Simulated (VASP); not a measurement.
# MnBi2Te4: structure and properties in VASP, part 7 of 8

What structure does MnBi2Te4 take at this level, and what are its properties? The start is a cell from a database of measured crystal structures.

VASP 6.6.1, plane waves and PAW; the level of theory is named at each step.

Still holding for the runs below: The cell holds one magnetic atom, so no antiferromagnetic order fits into it. Experiment finds antiferromagnetic order in this phase (below 24.5 K, arxiv:2002.07390), so this ferromagnetic run describes another state. The valence top and the conduction bottom belong to opposite spins.

So far, gap on the k-mesh (eV): step 2 (relaxing cell and atoms (PBEsol + U)) 0.402; step 6 (density of states (PBEsol + U)) 0.399; step 7 (core-level energies (PBEsol + U)) 0.402; step 8 (volume scan with PBEsol + U, volume scale 0.94) 0.386; step 9 (volume scan with PBEsol + U, volume scale 0.96) 0.410.

### Step 11. Volume scan with PBEsol + U, volume scale 1

Level of this step: PBEsol, DFT+U (Mn d 5 eV), spin-polarised from a ferromagnetic start; plane waves and PAW (Mn_pv, Bi_d, Te) (VASP).

The input, INCAR:

```
SYSTEM = MnBi2Te4
PREC = Accurate
ENCUT = 400
EDIFF = 1E-06
NELM = 100
ISMEAR = 0
SIGMA = 0.05
LREAL = .FALSE.
ALGO = Normal
GGA = PS
NBANDS = 48
ISPIN = 2
MAGMOM = 4.584 0.024 0.024 0.016 0.016 -0.011 -0.011
LDAU = .TRUE.
LDAUTYPE = 2
LDAUL = 2 -1 -1
LDAUU = 5 0 0
LDAUJ = 0 0 0
LDAUPRINT = 1
LASPH = .TRUE.
LMAXMIX = 4
LORBIT = 11
LWAVE = .FALSE.
LCHARG = .FALSE.
KPAR = 4
ISIF = 2
```

The input, POSCAR:

```
MnBi2Te4
1.0
   -4.3234779363      0.0000000000      0.0000000000
    2.1617389681     -3.7442417255      0.0000000000
    2.1617389681      1.2480805752     13.4519635683
Mn Bi Te
1 2 4
Direct
    0.0000000000      0.0000000000      0.0000000000
    0.8481508342      0.4240754171      0.2722262512
    0.1518491658      0.5759245829      0.7277737488
    0.2674947544      0.1337473772      0.4012421316
    0.7325052456      0.8662526228      0.5987578684
    0.5888545561      0.2944272781      0.8832818342
    0.4111454439      0.7055727219      0.1167181658
```

The input, KPOINTS:

```
Automatic mesh
0
Gamma
6 6 6
0 0 0
```

The projector-augmented-wave data sets are Mn_pv, Bi_d and Te (PBE family, release 64).

The run is started by

```sh
$ mpirun -np 4 vasp_std
```

The program printed:

```text
[... set-up lines as in an earlier step ...]
 entering main loop
       N       E                     dE             d eps       ncg     rms          rms(c)
[... 17 cycles as in an earlier step ...]
   1 F= -.31858247E+02 E0= -.31858247E+02  d E =-.128754E-10  mag=     4.9996
```

Elapsed: 2.7 min, on 4 MPI ranks of Intel Xeon Platinum 8375C at 2.90GHz (Ice Lake), shared host; peak memory 2.1 GiB.

Parts of OUTCAR (step 11):

```text
[... 7 parts as in an earlier step ...]

[... 1 further part left out ...]
[key lines of the parts left out:]
E-fermi :   6.5468
```

Spin moment in the PAW sphere by atom:

| atom | spin moment in the PAW sphere (μB) |
| --- | --- |
| Mn1 | 4.58 |
| Bi2 | 0.02 |
| Bi3 | 0.02 |
| Te4 | 0.02 |
| Te5 | 0.02 |
| Te6 | -0.01 |
| Te7 | -0.01 |

The pressure falls from 1.10 to -0.04 GPa.

The run ends at a pressure of -0.04 GPa, with forces up to 0.0057 eV/Å.

### Step 12. Volume scan with PBEsol + U, volume scale 1.02

INCAR is that of step 11.

Changes to POSCAR since step 11:

```diff
@@ -2,5 +2,5 @@
 1.0
-   -4.3234779363      0.0000000000      0.0000000000
-    2.1617389681     -3.7442417255      0.0000000000
-    2.1617389681      1.2480805752     13.4519635683
+   -4.3521110750      0.0000000000      0.0000000000
+    2.1760555374     -3.7690387510      0.0000000000
+    2.1760555374      1.2563462504     13.5410520160
 Mn Bi Te
```

KPOINTS is that of step 11.

The run is started by

```sh
$ mpirun -np 4 vasp_std
```

The program printed:

```text
[... set-up lines as in an earlier step ...]
 entering main loop
       N       E                     dE             d eps       ncg     rms          rms(c)
DAV:   1     0.582994472710E+03    0.58299E+03   -0.27031E+04  6720   0.112E+03
DAV:   2     0.313963701184E+02   -0.55160E+03   -0.52858E+03  6336   0.330E+02
DAV:   3    -0.285353140289E+02   -0.59932E+02   -0.58171E+02  7656   0.125E+02
DAV:   4    -0.311527016027E+02   -0.26174E+01   -0.26057E+01  7248   0.278E+01
[...]
DAV:  15    -0.318468687547E+02   -0.48534E-05   -0.41302E-06  6688   0.747E-03    0.928E-03
DAV:  16    -0.318468716899E+02   -0.29352E-05   -0.18072E-06  5712   0.567E-03    0.533E-03
DAV:  17    -0.318468720928E+02   -0.40299E-06   -0.31233E-07  3936   0.236E-03
   1 F= -.31846872E+02 E0= -.31846872E+02  d E =-.193371E-10  mag=     4.9997
```

Run time: 3.3 min. Hardware: 4 MPI ranks; peak memory 2.1 GiB; 13 min of CPU time.

From OUTCAR (step 12):

```text
  Total       -1.4440448     -1.4440448     -1.5168408     -0.0000000     -0.0000000      0.0000000
  in kB      -10.4161753    -10.4161753    -10.9412665     -0.0000000     -0.0000000      0.0000000
  external PRESSURE =     -10.5912057 kB  Pullay stress =       0.0000000 kB

 POSITION                                       TOTAL-FORCE (eV/Angst)
 -----------------------------------------------------------------------------------
      0.00000      0.00000      0.00000         0.000000      0.000000     -0.000000
     -2.17606     -1.25635      3.68623        -0.000000      0.000000      0.055450
      2.17606     -1.25635      9.85482         0.000000     -0.000000     -0.055450
     -0.00000      0.00000      5.43324         0.000000     -0.000000     -0.130250
     -0.00000     -2.51269      8.10781        -0.000000      0.000000      0.130250
      0.00000     -0.00000     11.96057         0.000000     -0.000000     -0.010658
     -0.00000     -2.51269      1.58049        -0.000000      0.000000      0.010658
 -----------------------------------------------------------------------------------
    total drift:                               -0.000000      0.000000     -0.000000

  FREE ENERGIE OF THE ION-ELECTRON SYSTEM (eV)
  ---------------------------------------------------
  free  energy   TOTEN  =       -31.8468720928 eV

  energy  without entropy=      -31.8468720928  energy(sigma->0) =      -31.84687209

 magnetization (x)
# of ion       s       p       d       tot
------------------------------------------
    1        0.048   0.034   4.511   4.593
    2        0.001   0.021   0.001   0.023
    3        0.001   0.021   0.001   0.023
    4        0.001   0.013   0.001   0.015
    5        0.001   0.013   0.001   0.015
    6        0.008  -0.023   0.003  -0.013
    7        0.008  -0.023   0.003  -0.013
--------------------------------------------------
tot          0.068   0.056   4.521   4.645

[... 1 part as in an earlier step ...]

[... 2 further parts left out ...]
[key lines of the parts left out:]
E-fermi :   6.2769
```

The pressure falls from -0.04 to -1.06 GPa.

The run ends at a pressure of -1.06 GPa, with forces up to 0.13 eV/Å.

### Step 13. Volume scan with PBEsol + U, volume scale 1.04

INCAR is that of step 12.

Changes to POSCAR since step 12:

```diff
@@ -2,5 +2,5 @@
 1.0
-   -4.3521110750      0.0000000000      0.0000000000
-    2.1760555374     -3.7690387510      0.0000000000
-    2.1760555374      1.2563462504     13.5410520160
+   -4.3803723284      0.0000000000      0.0000000000
+    2.1901861641     -3.7935137144      0.0000000000
+    2.1901861641      1.2645045715     13.6289833891
 Mn Bi Te
```

KPOINTS is that of step 12.

The run is started by

```sh
$ mpirun -np 4 vasp_std
```

The program printed:

```text
[... set-up lines as in an earlier step ...]
 entering main loop
       N       E                     dE             d eps       ncg     rms          rms(c)
DAV:   1     0.579037478106E+03    0.57904E+03   -0.26980E+04  6760   0.111E+03
DAV:   2     0.300575213967E+02   -0.54898E+03   -0.52502E+03  6400   0.327E+02
DAV:   3    -0.285965969914E+02   -0.58654E+02   -0.57012E+02  7664   0.123E+02
DAV:   4    -0.311284269271E+02   -0.25318E+01   -0.25218E+01  7088   0.275E+01
[...]
DAV:  15    -0.318089690972E+02   -0.61961E-05   -0.43244E-06  6696   0.773E-03    0.903E-03
DAV:  16    -0.318089721810E+02   -0.30838E-05   -0.19322E-06  5808   0.558E-03    0.550E-03
DAV:  17    -0.318089726837E+02   -0.50271E-06   -0.30489E-07  3984   0.234E-03
   1 F= -.31808973E+02 E0= -.31808973E+02  d E =-.333721E-10  mag=     4.9998
```

Elapsed: 3.9 min, on 4 MPI ranks; peak memory 2.3 GiB.

OUTCAR, selected parts (step 13):

```text
  Total       -2.7500940     -2.7500940     -2.8695906     -0.0000000     -0.0000000      0.0000000
  in kB      -19.4554809    -19.4554809    -20.3008568     -0.0000000     -0.0000000      0.0000000
  external PRESSURE =     -19.7372729 kB  Pullay stress =       0.0000000 kB

 POSITION                                       TOTAL-FORCE (eV/Angst)
 -----------------------------------------------------------------------------------
      0.00000      0.00000      0.00000         0.000000      0.000000      0.000000
     -2.19019     -1.26450      3.71017        -0.000000      0.000000      0.111835
      2.19019     -1.26450      9.91882         0.000000     -0.000000     -0.111835
     -0.00000      0.00000      5.46852         0.000000     -0.000000     -0.252422
     -0.00000     -2.52901      8.16046        -0.000000      0.000000      0.252422
      0.00000     -0.00000     12.03823         0.000000     -0.000000     -0.020393
     -0.00000     -2.52901      1.59075        -0.000000      0.000000      0.020393
 -----------------------------------------------------------------------------------
    total drift:                                0.000000     -0.000000     -0.000000

  FREE ENERGIE OF THE ION-ELECTRON SYSTEM (eV)
  ---------------------------------------------------
  free  energy   TOTEN  =       -31.8089726837 eV

  energy  without entropy=      -31.8089726837  energy(sigma->0) =      -31.80897268

 magnetization (x)
# of ion       s       p       d       tot
------------------------------------------
    1        0.049   0.033   4.520   4.602
    2        0.001   0.021   0.001   0.022
    3        0.001   0.021   0.001   0.022
    4        0.001   0.013   0.001   0.014
    5        0.001   0.013   0.001   0.014
    6        0.007  -0.024   0.003  -0.014
    7        0.007  -0.024   0.003  -0.014
--------------------------------------------------
tot          0.068   0.051   4.529   4.648

[... 1 part as in an earlier step ...]

[... 2 further parts left out ...]
[key lines of the parts left out:]
E-fermi :   6.0206
```

The pressure falls from -1.06 to -1.97 GPa.

The run ends at a pressure of -1.97 GPa, with forces up to 0.25 eV/Å.

### Step 14. Volume scan with PBEsol + U, volume scale 1.06

A prediction first. A parabola through the 6 pressures of evenly scaled cells so far, P = -0.04 -54.1 t +126 t² GPa with t = ln(V/V₁) and V₁ the volume at scale 1, gives -2.77 GPa at t = +0.0583.

INCAR is that of step 13.

Changes to POSCAR since step 13:

```diff
@@ -2,5 +2,5 @@
 1.0
-   -4.3803723284      0.0000000000      0.0000000000
-    2.1901861641     -3.7935137144      0.0000000000
-    2.1901861641      1.2645045715     13.6289833891
+   -4.4082735413      0.0000000000      0.0000000000
+    2.2041367706     -3.8176768736      0.0000000000
+    2.2041367706      1.2725589579     13.7157945410
 Mn Bi Te
```

KPOINTS is that of step 13.

The run is started by

```sh
$ mpirun -np 4 vasp_std
```

The program printed:

```text
[... set-up lines as in an earlier step ...]
 entering main loop
       N       E                     dE             d eps       ncg     rms          rms(c)
DAV:   1     0.574328328058E+03    0.57433E+03   -0.26921E+04  6816   0.110E+03
DAV:   2     0.294440952811E+02   -0.54488E+03   -0.52173E+03  6376   0.325E+02
DAV:   3    -0.285783158439E+02   -0.58022E+02   -0.56436E+02  7728   0.122E+02
DAV:   4    -0.310903275208E+02   -0.25120E+01   -0.25026E+01  7184   0.272E+01
[...]
DAV:  15    -0.317475766894E+02   -0.71675E-05   -0.43402E-06  6696   0.765E-03    0.918E-03
DAV:  16    -0.317475804579E+02   -0.37685E-05   -0.22501E-06  6000   0.565E-03    0.564E-03
DAV:  17    -0.317475810778E+02   -0.61982E-06   -0.31896E-07  4168   0.242E-03
   1 F= -.31747581E+02 E0= -.31747581E+02  d E =-.498524E-10  mag=     4.9999
```

Elapsed: 3.3 min, on 4 MPI ranks; peak memory 2.4 GiB; 13 min of CPU time.

Parts of OUTCAR (step 14):

```text
  Total       -3.9700059     -3.9700059     -4.1342814     -0.0000000     -0.0000000      0.0000000
  in kB      -27.5558027    -27.5558027    -28.6960383     -0.0000000     -0.0000000      0.0000000
  external PRESSURE =     -27.9358812 kB  Pullay stress =       0.0000000 kB

 POSITION                                       TOTAL-FORCE (eV/Angst)
 -----------------------------------------------------------------------------------
      0.00000      0.00000      0.00000         0.000000      0.000000      0.000000
     -2.20414     -1.27256      3.73380        -0.000000      0.000000      0.163911
      2.20414     -1.27256      9.98200         0.000000     -0.000000     -0.163911
     -0.00000      0.00000      5.50335         0.000000     -0.000000     -0.366736
     -0.00000     -2.54512      8.21244        -0.000000      0.000000      0.366736
      0.00000     -0.00000     12.11491         0.000000     -0.000000     -0.028034
     -0.00000     -2.54512      1.60088        -0.000000      0.000000      0.028034
 -----------------------------------------------------------------------------------
    total drift:                                0.000000     -0.000000     -0.000000

  FREE ENERGIE OF THE ION-ELECTRON SYSTEM (eV)
  ---------------------------------------------------
  free  energy   TOTEN  =       -31.7475810778 eV

  energy  without entropy=      -31.7475810777  energy(sigma->0) =      -31.74758108

 magnetization (x)
# of ion       s       p       d       tot
------------------------------------------
    1        0.049   0.032   4.529   4.611
    2        0.001   0.020   0.001   0.022
    3        0.001   0.020   0.001   0.022
    4        0.001   0.012   0.000   0.013
    5        0.001   0.012   0.000   0.013
    6        0.007  -0.025   0.003  -0.015
    7        0.007  -0.025   0.003  -0.015
--------------------------------------------------
tot          0.067   0.046   4.537   4.650

[... 1 part as in an earlier step ...]

[... 2 further parts left out ...]
[key lines of the parts left out:]
E-fermi :   5.7697
```

The pressure falls from -1.97 to -2.79 GPa. The parabola predicted -2.77 GPa, +0.03 GPa off.

### Step 15. Side by side

Times are for 4 MPI ranks of Intel Xeon Platinum 8375C at 2.90GHz (Ice Lake), shared host. The series side by side:

| no. | volume scale | energy above the lowest point (meV/atom) | pressure (GPa) | gap on the k-mesh (eV) | time | memory (GiB) |
| --- | --- | --- | --- | --- | --- | --- |
| 1 | 0.94 | 22.33 | 3.793 | 0.3862 | 3 min | 2 |
| 2 | 0.96 | 9.85 | 2.374 | 0.4098 | 3 min | 2.0 |
| 3 | 0.98 | 2.59 | 1.102 | 0.4062 | 2.3 min | 2.0 |
| 4 | 1 | 0 | -0.03768 | 0.4019 | 2.7 min | 2.1 |
| 5 | 1.02 | 1.62 | -1.059 | 0.3967 | 3.3 min | 2.1 |
| 6 | 1.04 | 7.04 | -1.974 | 0.3911 | 3.9 min | 2.3 |
| 7 | 1.06 | 15.81 | -2.794 | 0.3848 | 3.3 min | 2.4 |

### Step 16. Fit for PBEsol + U

This step: Birch-Murnaghan fit, PBEsol, DFT+U (Mn d 5 eV); plane waves and PAW (VASP 6.6.1).

No new run; the numbers come from the runs before.

Numbers from this step:

```
pressure derivative of the bulk modulus : 4.411
r.m.s. error of the fit                 : 6.27e-6 eV/atom
minimum inside the sampled range        : yes
bulk modulus                            : 53.61 GPa
equilibrium volume of the fit           : 31.17 Å³/atom
```

The energy above the fitted minimum by volume:

| volume (Å³/atom) | energy above the fitted minimum (eV/atom) |
| --- | --- |
| 29.24 | 0.0223 |
| 29.86 | 0.00986 |
| 30.49 | 0.00261 |
| 31.11 | 1.2e-5 |
| 31.73 | 0.00164 |
| 32.35 | 0.00705 |
| 32.98 | 0.0158 |

The fitted volume lies +0.19 % from the relaxed one. At a finite cutoff and mesh the minimum of the energy and the zero of the stress don't quite coincide, and the relaxation stops at a threshold. The atoms bear forces along the scan, since they were held; freeing them would lower the modulus.

(Part 7 of 8 ends here.)

[Lines on the potential files, build, host, timing and source positions are cut from VASP's logs without a mark.]

[Logs are printed without paths, hosts, clocks, repeated set-up lines and the standing remarks that a program may print on its own settings, such as how far it seeks lower states.]

[Hosts, paths, dates, database ids (printed as entryN), source tags and the programs' standing remarks are cut or masked in the printed files.]

[A measured line is paired with the nearest computed mode of its activity, which favours agreement.]

[In band tables of VASP the shares of atoms and orbitals are scaled to a sum of 1 inside the atoms' spheres.]
